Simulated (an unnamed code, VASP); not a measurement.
## YHSe in VASP and in the unnamed code

```xyz
3
Lattice="3.7637 0.0000 0.0000 -1.8818 3.2594 0.0000 0.0000 0.0000 3.8149" Properties=species:S:1:pos:R:3 pbc="T T T"
Y     0.0000    0.0000    0.0000
H     0.0000    2.1730    0.0000
Se    1.8818    1.0865    1.9075
```

The cell comes from a database or a generator and needn't be the stable form of this composition.

Alike in both runs: functional LDA; k mesh 9 × 9 × 8; occupations gaussian, width 0.02 eV; no spin polarisation.

The unnamed code relaxed the structure, and its values are those at the end. VASP's run is a single point on that final structure, the one shown.

|  | VASP | unnamed code |
| --- | --- | --- |
| version | VASP 6.6.1 | unnamed code |
| potentials or method | VASP PAW LDA potentials, release 64 (Y_sv, H, Se) | scalar-relativistic, plane waves, PAW |
| plane-wave cutoff (eV) | 520 | 420 |
| valence electrons in the cell | 18 | 28 |

```csv
,VASP,unnamed code,unnamed code less VASP
gap on the k mesh at the Fermi level (eV),1.31,1.31,+0.005
least direct gap on the mesh (eV),1.69,1.70,+0.015
pressure (GPa),0.1,0.0,-0.09
```

The two sets of potentials don't hold the same shells in valence.

Caveats: an odd mesh through Γ misses points on the zone boundary, where band edges often lie. As with any semilocal functional, this LDA gap is likely too small.
